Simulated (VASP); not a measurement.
# MnRu (P-6m2) in VASP: single point with PBEsol

Aim: the single point of MnRu with PBEsol.

Program: VASP 6.6.1. These are calculated values, not measurements. Logs are shortened: lines on timing, memory, paths and dates and some standing lists are left out, and cuts for length are marked.

**1. The cell of the first run**

It takes space group P-6m2 (No. 187, hexagonal). The conventional cell has a = 2.625 Å, b = 2.625 Å, c = 4.066 Å, α = 90.00°, β = 90.00°, γ = 120.00°. Within 3.3 Å of Mn (site symmetry -6m2) lie 6 Ru at 2.54 Å and 6 Mn at 2.63 Å. Ru (site symmetry -6m2) has 6 Mn at 2.54 Å and 6 Ru at 2.63 Å within 3.3 Å.

**2. Single point, PBEsol, collinear spin, ferromagnetic start**

Contents of INCAR:

```
SYSTEM = MnRu
PREC = Accurate
ENCUT = 500
EDIFF = 1E-6
ISMEAR = 0
SIGMA = 0.1
LREAL = .False.
LASPH = .True.
NELM = 200
ALGO = Normal
ISIF = 2
LWAVE = .False.
LCHARG = .False.
ISPIN = 2
MAGMOM = 4 0
LORBIT = 11
LMAXMIX = 4
GGA = PS
NBANDS = 24
GGA_COMPAT = .False.
```

Contents of KPOINTS:

```
Automatic mesh
0
Gamma
  9 9 4
  0 0 0
```

Contents of POSCAR:

```
MnRu
1.0
    2.6252191426      0.0000000000      0.0000000000
   -1.3126095713      2.2735064680      0.0000000000
    0.0000000000      0.0000000000      4.0655071500
Mn Ru
1 1
Direct
    0.6666666700      0.3333333300      0.5000000000
    0.3333333300      0.6666666700      0.0000000000
```

Potentials or basis: VASP PAW PBE potentials, release 64 (Mn_pv, Ru_pv).

On the command line:

```bash
> cat potpaw_PBE.64/Mn_pv/POTCAR potpaw_PBE.64/Ru_pv/POTCAR > POTCAR
> mpirun -np 1 vasp_std > vasp.out
```

OUTCAR:

```text
SYSTEM = MnRu
   PREC = Accurate
   ENCUT = 500
   EDIFF = 1E-6
   ISMEAR = 0
   LREAL = .False.
   LASPH = .True.
   NELM = 200
   ISIF = 2
   ISPIN = 2
   LORBIT = 11
   GGA = PS

 ion  position               nearest neighbor table
   1  0.667  0.333  0.500-   2 2.54   2 2.54   2 2.54   2 2.54   2 2.54   2 2.54
   2  0.333  0.667  0.000-   1 2.54   1 2.54   1 2.54   1 2.54   1 2.54   1 2.54

  LATTYP: Found a hexagonal cell.
 ALAT       =     2.6252191426
 C/A-ratio  =     1.5486353440

  Lattice vectors:

 A1 = (   2.6252191426,   0.0000000000,   0.0000000000)
 A2 = (  -1.3126095713,   2.2735064680,   0.0000000000)
 A3 = (   0.0000000000,   0.0000000000,   4.0655071500)

Analysis of symmetry for initial positions (statically):
=====================================================================
 Subroutine PRICEL returns:
 Original cell was already a primitive cell.

 Routine SETGRP: Setting up the symmetry group for a
 hexagonal supercell.

 Subroutine GETGRP returns: Found 12 space group operations
 (whereof 12 operations were pure point group operations)
 out of a pool of 24 trial point group operations.

The static configuration has the point symmetry D_3h.

Analysis of symmetry for dynamics (positions and initial velocities):
=====================================================================
 Subroutine PRICEL returns:
 Original cell was already a primitive cell.

 Routine SETGRP: Setting up the symmetry group for a
 hexagonal supercell.

 Subroutine GETGRP returns: Found 12 space group operations
 (whereof 12 operations were pure point group operations)
 out of a pool of 24 trial point group operations.

The dynamic configuration has the point symmetry D_3h.

Analysis of structural, dynamic, and magnetic symmetry:
=====================================================================
 Subroutine PRICEL returns:
 Original cell was already a primitive cell.

 Routine SETGRP: Setting up the symmetry group for a
 hexagonal supercell.

 Subroutine GETGRP returns: Found 12 space group operations
 (whereof 12 operations were pure point group operations)
 out of a pool of 24 trial point group operations.

The overall configuration has the point symmetry D_3h.

 Subroutine INISYM returns: Found 12 space group operations
 (whereof 12 operations are pure point group operations),
 and found     1 'primitive' translations

----------------------------------------------------------------------------------------

                                     Primitive cell

  volume of cell :      24.2648

  direct lattice vectors                    reciprocal lattice vectors
     2.625219143  0.000000000  0.000000000     0.380920581  0.219924600  0.000000000
    -1.312609571  2.273506468  0.000000000     0.000000000  0.439849199  0.000000000
     0.000000000  0.000000000  4.065507150     0.000000000  0.000000000  0.245971773

  length of vectors
     2.625219143  2.625219143  4.065507150     0.439849199  0.439849199  0.245971773

  position of ions in fractional coordinates (direct lattice)
     0.666666670  0.333333330  0.500000000
     0.333333330  0.666666670  0.000000000

  ion indices of the primitive-cell ions
   primitive index   ion index
                 1           1
                 2           2

----------------------------------------------------------------------------------------

 KPOINTS: Automatic mesh

Automatic generation of k-mesh.
 Grid dimensions read from file:
 generate k-points for:    9    9    4

 Generating k-lattice:

  Cartesian coordinates                     Fractional coordinates (reciprocal lattice)
     0.042324509  0.024436067  0.000000000     0.111111111  0.000000000  0.000000000
     0.000000000  0.048872133  0.000000000     0.000000000  0.111111111  0.000000000
     0.000000000  0.000000000  0.061492943     0.000000000  0.000000000  0.250000000

  Length of vectors
     0.048872133  0.048872133  0.061492943

  Shift w.r.t. Gamma in fractional coordinates (k-lattice)
     0.000000000  0.000000000  0.000000000

 Subroutine IBZKPT returns following result:
 ===========================================

 Found     36 irreducible k-points:

 Following reciprocal coordinates:
            Coordinates               Weight
  0.000000  0.000000  0.000000      1.000000
  0.111111  0.000000  0.000000      6.000000
  0.222222  0.000000  0.000000      6.000000
  0.333333  0.000000  0.000000      6.000000
  0.444444  0.000000  0.000000      6.000000
  0.111111  0.111111  0.000000      6.000000
[... 16 lines left out ...]
  0.333333  0.222222  0.250000     24.000000
  0.333333  0.333333  0.250000      4.000000
 [... further k-points ...]
   k-points           NKPTS =     36   k-points in BZ     NKDIM =     36   number of bands    NBANDS=     24
   number of dos      NEDOS =    301   number of ions     NIONS =      2
   total plane-waves  NPLWV =  12000
   dimension x,y,z NGX =    20 NGY =   20 NGZ =   30
   dimension x,y,z NGXF=    40 NGYF=   40 NGZF=   60
   ions per type =               1   1
   NGX,Y,Z   is equivalent  to a cutoff of  12.67, 12.67, 12.27 a.u.
   NGXF,Y,Z  is equivalent  to a cutoff of  25.33, 25.33, 24.54 a.u.
 SYSTEM =  MnRu
   PREC   = accura    normal or accurate (medium, high low for compatibility)
   ISTART =      0    job   : 0-new  1-cont  2-samecut
   ICHARG =      2    charge: 1-file 2-atom 10-const
   ISPIN  =      2    spin polarized calculation?
   LNONCOLLINEAR =      F non collinear calculations
   LSORBIT =      F    spin-orbit coupling
   LASPH  =      T    aspherical Exc in radial PAW
   ENCUT  =  500.0 eV  36.75 Ry    6.06 a.u.   4.79  4.79  7.41*2*pi/ulx,y,z
   NELM   =    200;   NELMIN=  2; NELMDL= -5     # of ELM steps
   EDIFF  = 0.1E-05   stopping-criterion for ELM
   LREAL  =      F    real-space projection
   EDIFFG = 0.1E-04   stopping-criterion for IOM
   NSW    =      0    number of steps for IOM
   IBRION =     -1    ionic relax: 0-MD 1-quasi-New 2-CG
   NFREE  =      0    steps in history (QN), initial steepest desc. (CG)
   ISIF   =      2    stress and relaxation
   ISYM   =      2    0-nonsym 1-usesym 2-fastsym
   POTIM  = 0.5000    time-step for ionic-motion
   TEBEG  =    0.0;   TEEND  =   0.0 temperature during run
   PSTRESS=    0.0 pullay stress
   NELECT =      27.0000    total number of electrons
   NUPDOWN=      -1.0000    fix difference up-down
   EMIN   =  10.00;   EMAX   =-10.00  energy-range for DOS
   EFERMI =   0.00;   METHOD = LEGACY
   ISMEAR =     0;   SIGMA  =   0.10  broadening in eV -4-tet -1-fermi 0-gaus
   EFERMI_NEDOS =   21; number of points for ismear=-14 and -15
   IALGO  =     38    algorithm
   IMIX   =      4    mixing-type and parameters
     AMIX     =   0.40;   BMIX     =  1.00
     AMIX_MAG =   1.60;   BMIX_MAG =  1.00
  volume/ion in A,a.u.               =      12.13        81.87
  Fermi-wavevector in a.u.,A,eV,Ry     =   1.696435  3.205798 39.156100  2.877892
  Thomas-Fermi vector in A             =   2.777298
   LORBIT       =     11    0 simple, 1 ext, 2 COOP (PROOUT), +10 PAW based schemes
   GGA     = PS    functional components
   LHFCALC =     F    Hartree Fock is set to
   AEXX    =    0.0000 exact exchange contribution
   IVDW    =     0    specifies the selected vdW correction
   LEPSILON=     F    determine dielectric tensor
   LRPA    =     F    only Hartree local field effects (RPA)
 spin polarized calculation
 Gauss-broadening in eV      SIGMA  =   0.10
  energy-cutoff  :      500.00
  volume of cell :       24.26
 maximum number of plane-waves:       627
 NGX is ok and might be reduce to    20
   NGX =  9   NGY =  9   NGZ = 15

 number of electron      27.0000017 magnetization       0.0009972

 Free energy of the ion-electron system (eV)
  ---------------------------------------------------
  ext. energy  EPLUGINS =         0.00000000
  ---------------------------------------------------
  free energy    TOTEN  =       -19.85120299 eV

  energy without entropy =      -19.83911133  energy(sigma->0) =      -19.84515716

 E-fermi :  11.6194     XC(G=0): -14.2434

 val. band max:       11.6006406465   @ k =   0.2222   0.1111   0.2500
 cond. band min:      11.6203922367   @ k =   0.0000   0.0000   0.2500
 fundamental gap:      0.0197515902
 Fermi energy:        11.6194404072

 spin component 1

 k-point     1 :       0.0000    0.0000    0.0000
  band No.  band energies     occupation
      1     -36.2761      1.00000
      2     -35.9726      1.00000
      3     -35.9726      1.00000
      4     -31.2067      1.00000
      5     -30.7535      1.00000
      6     -30.7535      1.00000
[... 16 lines left out ...]
     23      33.2362      0.00000
     24      35.0087      0.00000
[... 598 lines left out ...]
      2     -36.2050      1.00000
      3     -36.1898      1.00000
      4     -31.4462      1.00000
      5     -31.4458      1.00000
      6     -31.0866      1.00000
[... 16 lines left out ...]
     23      25.4247      0.00000
     24      30.4634      0.00000

 [... further k-points ...]

 spin component 2

 k-point     1 :       0.0000    0.0000    0.0000
  band No.  band energies     occupation
      1     -36.2749      1.00000
      2     -35.9714      1.00000
      3     -35.9714      1.00000
      4     -31.2068      1.00000
      5     -30.7536      1.00000
      6     -30.7536      1.00000
[... 16 lines left out ...]
     23      33.2364      0.00000
     24      35.0089      0.00000
[... 598 lines left out ...]
      2     -36.2038      1.00000
      3     -36.1886      1.00000
      4     -31.4463      1.00000
      5     -31.4459      1.00000
      6     -31.0867      1.00000
[... 16 lines left out ...]
     23      25.4248      0.00000
     24      30.4635      0.00000

 [... further k-points ...]

------------------------ aborting loop because EDIFF is reached ----------------------------------------

  FORCE on cell =-STRESS in cart. coord.  units (eV):
  Direction    XX          YY          ZZ          XY          YZ          ZX
  --------------------------------------------------------------------------------------
  -------------------------------------------------------------------------------------
  Total       -0.8017398     -0.8017398     -0.4211252      0.0000000      0.0000000      0.0000000
  in kB      -52.9380017    -52.9380017    -27.8064374      0.0000000      0.0000000      0.0000000
  external PRESSURE =     -44.5608136 kB  Pullay stress =       0.0000000 kB

 VOLUME and BASIS-vectors are now :
 -----------------------------------------------------------------------------
  energy-cutoff  :      500.00
  volume of cell :       24.26
      direct lattice vectors                 reciprocal lattice vectors
     2.625219143  0.000000000  0.000000000     0.380920581  0.219924600  0.000000000
    -1.312609571  2.273506468  0.000000000     0.000000000  0.439849199  0.000000000
     0.000000000  0.000000000  4.065507150     0.000000000  0.000000000  0.245971773

 POSITION                                       TOTAL-FORCE (eV/Angst)
 -----------------------------------------------------------------------------------
      1.31261      0.75784      2.03275         0.000000     -0.000000      0.000000
     -0.00000      1.51567      0.00000        -0.000000      0.000000      0.000000
 -----------------------------------------------------------------------------------
    total drift:                                0.000003     -0.000002     -0.000000

  FREE ENERGIE OF THE ION-ELECTRON SYSTEM (eV)
  ---------------------------------------------------
  free  energy   TOTEN  =       -19.8512029872 eV

  energy  without entropy=      -19.8391113263  energy(sigma->0) =      -19.84515716

 total charge

# of ion       s       p       d       tot
------------------------------------------
    1        0.394   6.369   5.120  11.883
    2        0.443   6.353   6.005  12.800
--------------------------------------------------
tot          0.836  12.722  11.125  24.684

 magnetization (x)

# of ion       s       p       d       tot
------------------------------------------
    1       -0.000  -0.000   0.001   0.001
    2       -0.000  -0.000  -0.000  -0.000
--------------------------------------------------
tot         -0.000  -0.000   0.001   0.001
```

Wall time 51 s (1 thread of Intel Xeon (Emerald Rapids), shared host); peak memory 0.16 GiB.

What came out:

- Free energy: -19.8512 eV
- Pressure: -4.5 GPa
- Net moment: 0.00 μB per cell
- Valence electrons inside the program's atomic spheres: Mn 11.88; Ru 12.80

Stress tensor (GPa, compression positive):
```
-5.29  0.00  0.00
 0.00 -5.29  0.00
 0.00  0.00 -2.78
```

Caveat: the k points lie up to 0.39 Å⁻¹ apart; the moments typed at the start vanished in this run; the PAW data sets were made with another functional, which shifts forces and pressure a little.
